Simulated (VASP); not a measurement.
# K (Im-3m) in VASP: single point with PBE0

Aim: the single point of K with PBE0.

Program: VASP 6.6.1. These are calculated values, not measurements. Logs are shortened: lines on timing, memory, paths and dates and some standing lists are left out, and cuts for length are marked.

### 1 The cell of the first run

Symmetry: Im-3m, No. 229, cubic system. The conventional cell has a = 5.225 Å, b = 5.225 Å, c = 5.225 Å, α = 90.00°, β = 90.00°, γ = 90.00°.

### 2 Single point, PBE0

Contents of POSCAR:

```
K
1.0
   -2.6125000000      2.6125000000      2.6125000000
    2.6125000000     -2.6125000000      2.6125000000
    2.6125000000      2.6125000000     -2.6125000000
K
1
Direct
    0.0000000000      0.0000000000      0.0000000000
```

Contents of INCAR.step1:

```
ALGO = Normal
EDIFF = 1E-5
ENCUT = 520
GGA = PE
ISIF = 2
ISMEAR = -1
LASPH = True
LCHARG = False
LREAL = False
LUSENCCL = False
LWAVE = True
NBANDS = 10
NELM = 80
PREC = Accurate
SIGMA = 0.05
```

Contents of INCAR.step2:

```
AEXX = 0.25
ALGO = Normal
EDIFF = 1E-6
ENCUT = 520
GGA = PE
ISIF = 2
ISMEAR = -1
ISTART = 1
LASPH = True
LCHARG = False
LHFCALC = True
LREAL = False
LUSENCCL = False
LWAVE = False
NBANDS = 10
NELM = 80
PREC = Accurate
PRECFOCK = Normal
SIGMA = 0.05
```

Contents of KPOINTS:

```
k-points
0
Gamma
  6 6 6
```

Potentials or basis: VASP PAW PBE potentials, release 64 (K_sv).

Started as:

```sh
cat potpaw_PBE.64/K_sv/POTCAR > POTCAR
cp INCAR.step1 INCAR
mpirun -np 1 vasp_std > vasp.out
cp INCAR.step2 INCAR
mpirun -np 1 vasp_std > vasp.out
```

OUTCAR:

```text
AEXX = 0.25
   EDIFF = 1E-6
   ENCUT = 520
   GGA = PE
   ISIF = 2
   ISMEAR = -1
   ISTART = 1
   LASPH = True
   LHFCALC = True
   LREAL = False
   NELM = 80
   PREC = Accurate
   PRECFOCK = Normal

 ion  position               nearest neighbor table
   1  0.000  0.000  0.000-

  LATTYP: Found a body centered cubic cell.
 ALAT       =     5.2250000000

  Lattice vectors:

 A1 = (  -2.6125000000,   2.6125000000,   2.6125000000)
 A2 = (   2.6125000000,  -2.6125000000,   2.6125000000)
 A3 = (   2.6125000000,   2.6125000000,  -2.6125000000)

Analysis of symmetry for initial positions (statically):
=====================================================================
 Subroutine PRICEL returns:
 Original cell was already a primitive cell.

 Routine SETGRP: Setting up the symmetry group for a
 body centered cubic supercell.

 Subroutine GETGRP returns: Found 48 space group operations
 (whereof 48 operations were pure point group operations)
 out of a pool of 48 trial point group operations.

The static configuration has the point symmetry O_h .

Analysis of symmetry for dynamics (positions and initial velocities):
=====================================================================
 Subroutine PRICEL returns:
 Original cell was already a primitive cell.

 Routine SETGRP: Setting up the symmetry group for a
 body centered cubic supercell.

 Subroutine GETGRP returns: Found 48 space group operations
 (whereof 48 operations were pure point group operations)
 out of a pool of 48 trial point group operations.

The dynamic configuration has the point symmetry O_h .

 Subroutine INISYM returns: Found 48 space group operations
 (whereof 48 operations are pure point group operations),
 and found     1 'primitive' translations

----------------------------------------------------------------------------------------

                                     Primitive cell

  volume of cell :      71.3229

  direct lattice vectors                    reciprocal lattice vectors
    -2.612500000  2.612500000  2.612500000     0.000000000  0.191387560  0.191387560
     2.612500000 -2.612500000  2.612500000     0.191387560  0.000000000  0.191387560
     2.612500000  2.612500000 -2.612500000     0.191387560  0.191387560  0.000000000

  length of vectors
     4.524982735  4.524982735  4.524982735     0.270662883  0.270662883  0.270662883

  position of ions in fractional coordinates (direct lattice)
     0.000000000  0.000000000  0.000000000

  ion indices of the primitive-cell ions
   primitive index   ion index
                 1           1

----------------------------------------------------------------------------------------

 KPOINTS: k-points

Automatic generation of k-mesh.
 Grid dimensions read from file:
 generate k-points for:    6    6    6

 Generating k-lattice:

  Cartesian coordinates                     Fractional coordinates (reciprocal lattice)
     0.000000000  0.031897927  0.031897927     0.166666667  0.000000000  0.000000000
     0.031897927  0.000000000  0.031897927     0.000000000  0.166666667  0.000000000
     0.031897927  0.031897927  0.000000000     0.000000000  0.000000000  0.166666667

  Length of vectors
     0.045110480  0.045110480  0.045110480

  Shift w.r.t. Gamma in fractional coordinates (k-lattice)
     0.000000000  0.000000000  0.000000000

 Subroutine IBZKPT returns following result:
 ===========================================

 Found     16 irreducible k-points:

 Following reciprocal coordinates:
            Coordinates               Weight
  0.000000  0.000000  0.000000      1.000000
  0.166667  0.000000  0.000000     12.000000
  0.333333  0.000000  0.000000     12.000000
  0.500000  0.000000  0.000000      6.000000
  0.166667  0.166667  0.000000     24.000000
  0.333333  0.166667  0.000000     48.000000
[... 8 lines left out ...]
  0.500000  0.500000  0.333333     12.000000
  0.500000  0.500000  0.500000      1.000000
   k-points           NKPTS =     16   k-points in BZ     NKDIM =    216   number of bands    NBANDS=     10
   number of dos      NEDOS =    301   number of ions     NIONS =      1
   total plane-waves  NPLWV =  46656
   dimension x,y,z NGX =    36 NGY =   36 NGZ =   36
   dimension x,y,z NGXF=    72 NGYF=   72 NGZF=   72
   ions per type =               1
   NGX,Y,Z   is equivalent  to a cutoff of  13.23, 13.23, 13.23 a.u.
   NGXF,Y,Z  is equivalent  to a cutoff of  26.45, 26.45, 26.45 a.u.
 SYSTEM =  unknown system
   PREC   = accura    normal or accurate (medium, high low for compatibility)
   ISTART =      1    job   : 0-new  1-cont  2-samecut
   ICHARG =      0    charge: 1-file 2-atom 10-const
   ISPIN  =      1    spin polarized calculation?
   LNONCOLLINEAR =      F non collinear calculations
   LSORBIT =      F    spin-orbit coupling
   LASPH  =      T    aspherical Exc in radial PAW
   ENCUT  =  520.0 eV  38.22 Ry    6.18 a.u.   8.41  8.41  8.41*2*pi/ulx,y,z
   NELM   =     80;   NELMIN=  2; NELMDL=  0     # of ELM steps
   EDIFF  = 0.1E-05   stopping-criterion for ELM
   LREAL  =      F    real-space projection
   EDIFFG = 0.1E-04   stopping-criterion for IOM
   NSW    =      0    number of steps for IOM
   IBRION =     -1    ionic relax: 0-MD 1-quasi-New 2-CG
   NFREE  =      0    steps in history (QN), initial steepest desc. (CG)
   ISIF   =      2    stress and relaxation
   ISYM   =      3    0-nonsym 1-usesym 2-fastsym
   POTIM  = 0.5000    time-step for ionic-motion
   TEBEG  =    0.0;   TEEND  =   0.0 temperature during run
   PSTRESS=    0.0 pullay stress
   NELECT =       9.0000    total number of electrons
   NUPDOWN=      -1.0000    fix difference up-down
   EMIN   =  10.00;   EMAX   =-10.00  energy-range for DOS
   EFERMI =   0.00;   METHOD = LEGACY
   ISMEAR =    -1;   SIGMA  =   0.05  broadening in eV -4-tet -1-fermi 0-gaus
   EFERMI_NEDOS =   21; number of points for ismear=-14 and -15
   IALGO  =     38    algorithm
   IMIX   =      1    mixing-type and parameters
     AMIX     =   0.40;   BMIX     =  1.00
     AMIX_MAG =   1.60;   BMIX_MAG =  1.00
  volume/ion in A,a.u.               =      71.32       481.31
  Fermi-wavevector in a.u.,A,eV,Ry     =   0.821131  1.551714  9.173822  0.674257
  Thomas-Fermi vector in A             =   1.932236
   LORBIT       =      0    0 simple, 1 ext, 2 COOP (PROOUT), +10 PAW based schemes
   GGA     = PE    functional components
   LHFCALC =     T    Hartree Fock is set to
   PRECFOCK=normal    Normal, Fast or Accurate (Low or Medium for compatibility)
   ENCUT4O =  -1.0   cutoff for four orbital integrals eV
   NKREDX  =     1    reduce k-point grid by
   NKREDY  =     1    reduce k-point grid by
   NKREDZ  =     1    reduce k-point grid by
   AEXX    =    0.2500 exact exchange contribution
   HFSCREEN=    0.0000 screening length (either q_TF or 0.3 A-1)
   HFSCREENC=   0.0000 screening length for correlation (either q_TF or 0.3 A-1)
   ENCUTFOCK=  -1.0 apply spherical cutoff to Coloumb kernel
   IVDW    =     0    specifies the selected vdW correction
   LEPSILON=     F    determine dielectric tensor
   LRPA    =     F    only Hartree local field effects (RPA)
 non-spin polarized calculation
  energy-cutoff  :      520.00
  volume of cell :       71.32
 maximum number of plane-waves:      1961
 NGX is ok and might be reduce to    36
  NGX = 28; NGY = 28; NGZ = 28

 number of electron       9.0000000 magnetization

 Free energy of the ion-electron system (eV)
  ---------------------------------------------------
  ext. energy  EPLUGINS =         0.00000000
  ---------------------------------------------------
  free energy    TOTEN  =        -1.23394521 eV

  energy without entropy =       -1.21871453  energy(sigma->0) =       -1.22632987

 E-fermi :   0.0350     XC(G=0):  -4.5516

 val. band max:       -0.5324212439   @ k =   0.1667   0.1667   0.1667
 cond. band min:       0.0475601123   @ k =   0.3333   0.1667   0.0000
 fundamental gap:      0.5799813562
 Fermi energy:         0.0349940377

 k-point     1 :       0.0000    0.0000    0.0000
  band No.  band energies     occupation
      1     -35.6038      2.00000
      2     -17.6734      2.00000
      3     -17.6734      2.00000
      4     -17.6734      2.00000
      5      -3.0673      2.00000
      6       5.3284      0.00000
      7       5.3284      0.00000
      8       5.3284      0.00000
      9       6.3121      0.00000
     10       6.3121      0.00000

 k-point     2 :       0.1667    0.0000    0.0000
  band No.  band energies     occupation
      1     -35.6026      2.00000
      2     -17.6932      2.00000
      3     -17.6797      2.00000
      4     -17.6732      2.00000
      5      -2.6291      2.00000
      6       4.5353      0.00000
      7       4.8727      0.00000
      8       5.6147      0.00000
      9       6.0329      0.00000
     10       6.1996      0.00000

 k-point     3 :       0.3333    0.0000    0.0000
  band No.  band energies     occupation
      1     -35.6002      2.00000
      2     -17.7316      2.00000
      3     -17.6922      2.00000
      4     -17.6729      2.00000
      5      -1.3353      2.00000
      6       2.8008      0.00000
      7       4.2569      0.00000
      8       6.1324      0.00000
      9       6.2684      0.00000
     10       6.4307      0.00000

 k-point     4 :       0.5000    0.0000    0.0000
  band No.  band energies     occupation
      1     -35.5990      2.00000
      2     -17.7502      2.00000
      3     -17.6984      2.00000
      4     -17.6727      2.00000
      5       0.8237      0.00000
      6       0.9740      0.00000
      7       4.0199      0.00000
      8       5.9294      0.00000
      9       6.7163      0.00000
     10       6.9903      0.00000
[... 118 lines left out ...]
 k-point    14 :      -0.3333    0.3333    0.3333
  band No.  band energies     occupation
      1     -35.5972      2.00000
      2     -17.7235      2.00000
      3     -17.7131      2.00000
      4     -17.7131      2.00000
      5       0.5568      0.00006
      6       2.8954      0.00000
      7       4.1947      0.00000
      8       4.1947      0.00000
      9       4.9273      0.00000
     10       6.9192      0.00000

 k-point    15 :       0.5000    0.5000    0.3333
  band No.  band energies     occupation
      1     -35.5962      2.00000
      2     -17.7330      2.00000
      3     -17.7201      2.00000
      4     -17.7139      2.00000
      5       1.8083      0.00000
      6       2.0871      0.00000
      7       3.7646      0.00000
      8       4.1464      0.00000
      9       5.0141      0.00000
     10       7.3851      0.00000

 k-point    16 :       0.5000    0.5000    0.5000
  band No.  band energies     occupation
      1     -35.5953      2.00000
      2     -17.7274      2.00000
      3     -17.7274      2.00000
      4     -17.7274      2.00000
      5       2.3049      0.00000
      6       2.3049      0.00000
      7       4.1769      0.00000
      8       4.1769      0.00000
      9       4.1769      0.00000
     10       6.5439      0.00000

------------------------ aborting loop because EDIFF is reached ----------------------------------------

  FORCE on cell =-STRESS in cart. coord.  units (eV):
  Direction    XX          YY          ZZ          XY          YZ          ZX
  --------------------------------------------------------------------------------------
  -------------------------------------------------------------------------------------
  Total        0.1169288      0.1169288      0.1169288      0.0000000     -0.0000000      0.0000000
  in kB        2.6266568      2.6266568      2.6266568      0.0000000     -0.0000000      0.0000000
  external PRESSURE =       2.6266568 kB  Pullay stress =       0.0000000 kB

 VOLUME and BASIS-vectors are now :
 -----------------------------------------------------------------------------
  energy-cutoff  :      520.00
  volume of cell :       71.32
      direct lattice vectors                 reciprocal lattice vectors
    -2.612500000  2.612500000  2.612500000     0.000000000  0.191387560  0.191387560
     2.612500000 -2.612500000  2.612500000     0.191387560  0.000000000  0.191387560
     2.612500000  2.612500000 -2.612500000     0.191387560  0.191387560  0.000000000

 POSITION                                       TOTAL-FORCE (eV/Angst)
 -----------------------------------------------------------------------------------
      0.00000      0.00000      0.00000         0.000000      0.000000      0.000000
 -----------------------------------------------------------------------------------
    total drift:                                0.000000      0.000000     -0.000000

  FREE ENERGIE OF THE ION-ELECTRON SYSTEM (eV)
  ---------------------------------------------------
  free  energy   TOTEN  =        -1.2339452103 eV

  energy  without entropy=       -1.2187145283  energy(sigma->0) =       -1.22632987
```

Run time: 18 min. Hardware: 1 × NVIDIA H100 80GB with 1 thread of AMD EPYC 7R13 (Zen 3), shared host; peak memory 1.2 GiB.

Results:

```
Free energy            : -1.2339 eV
Pressure               : 0.3 GPa
Band gap on the k mesh : zero (an odd number of electrons rules out a gap without spin polarisation)
```

Levels at points of the mesh, in eV from the Fermi level:
```
           k point  band 1  band 2  band 3  band 4  band 5  band 6  band 7  band 8
(0.00, 0.00, 0.00)  -35.64  -17.71  -17.71  -17.71   -3.10    5.29    5.29    5.29
(0.50, 0.00, 0.00)  -35.63  -17.79  -17.73  -17.71    0.79    0.94    3.98    5.89
(0.50, 0.50, 0.50)  -35.63  -17.76  -17.76  -17.76    2.27    2.27    4.14    4.14
```

Caveat: the PAW data sets were made with another functional, which shifts forces and pressure a little.
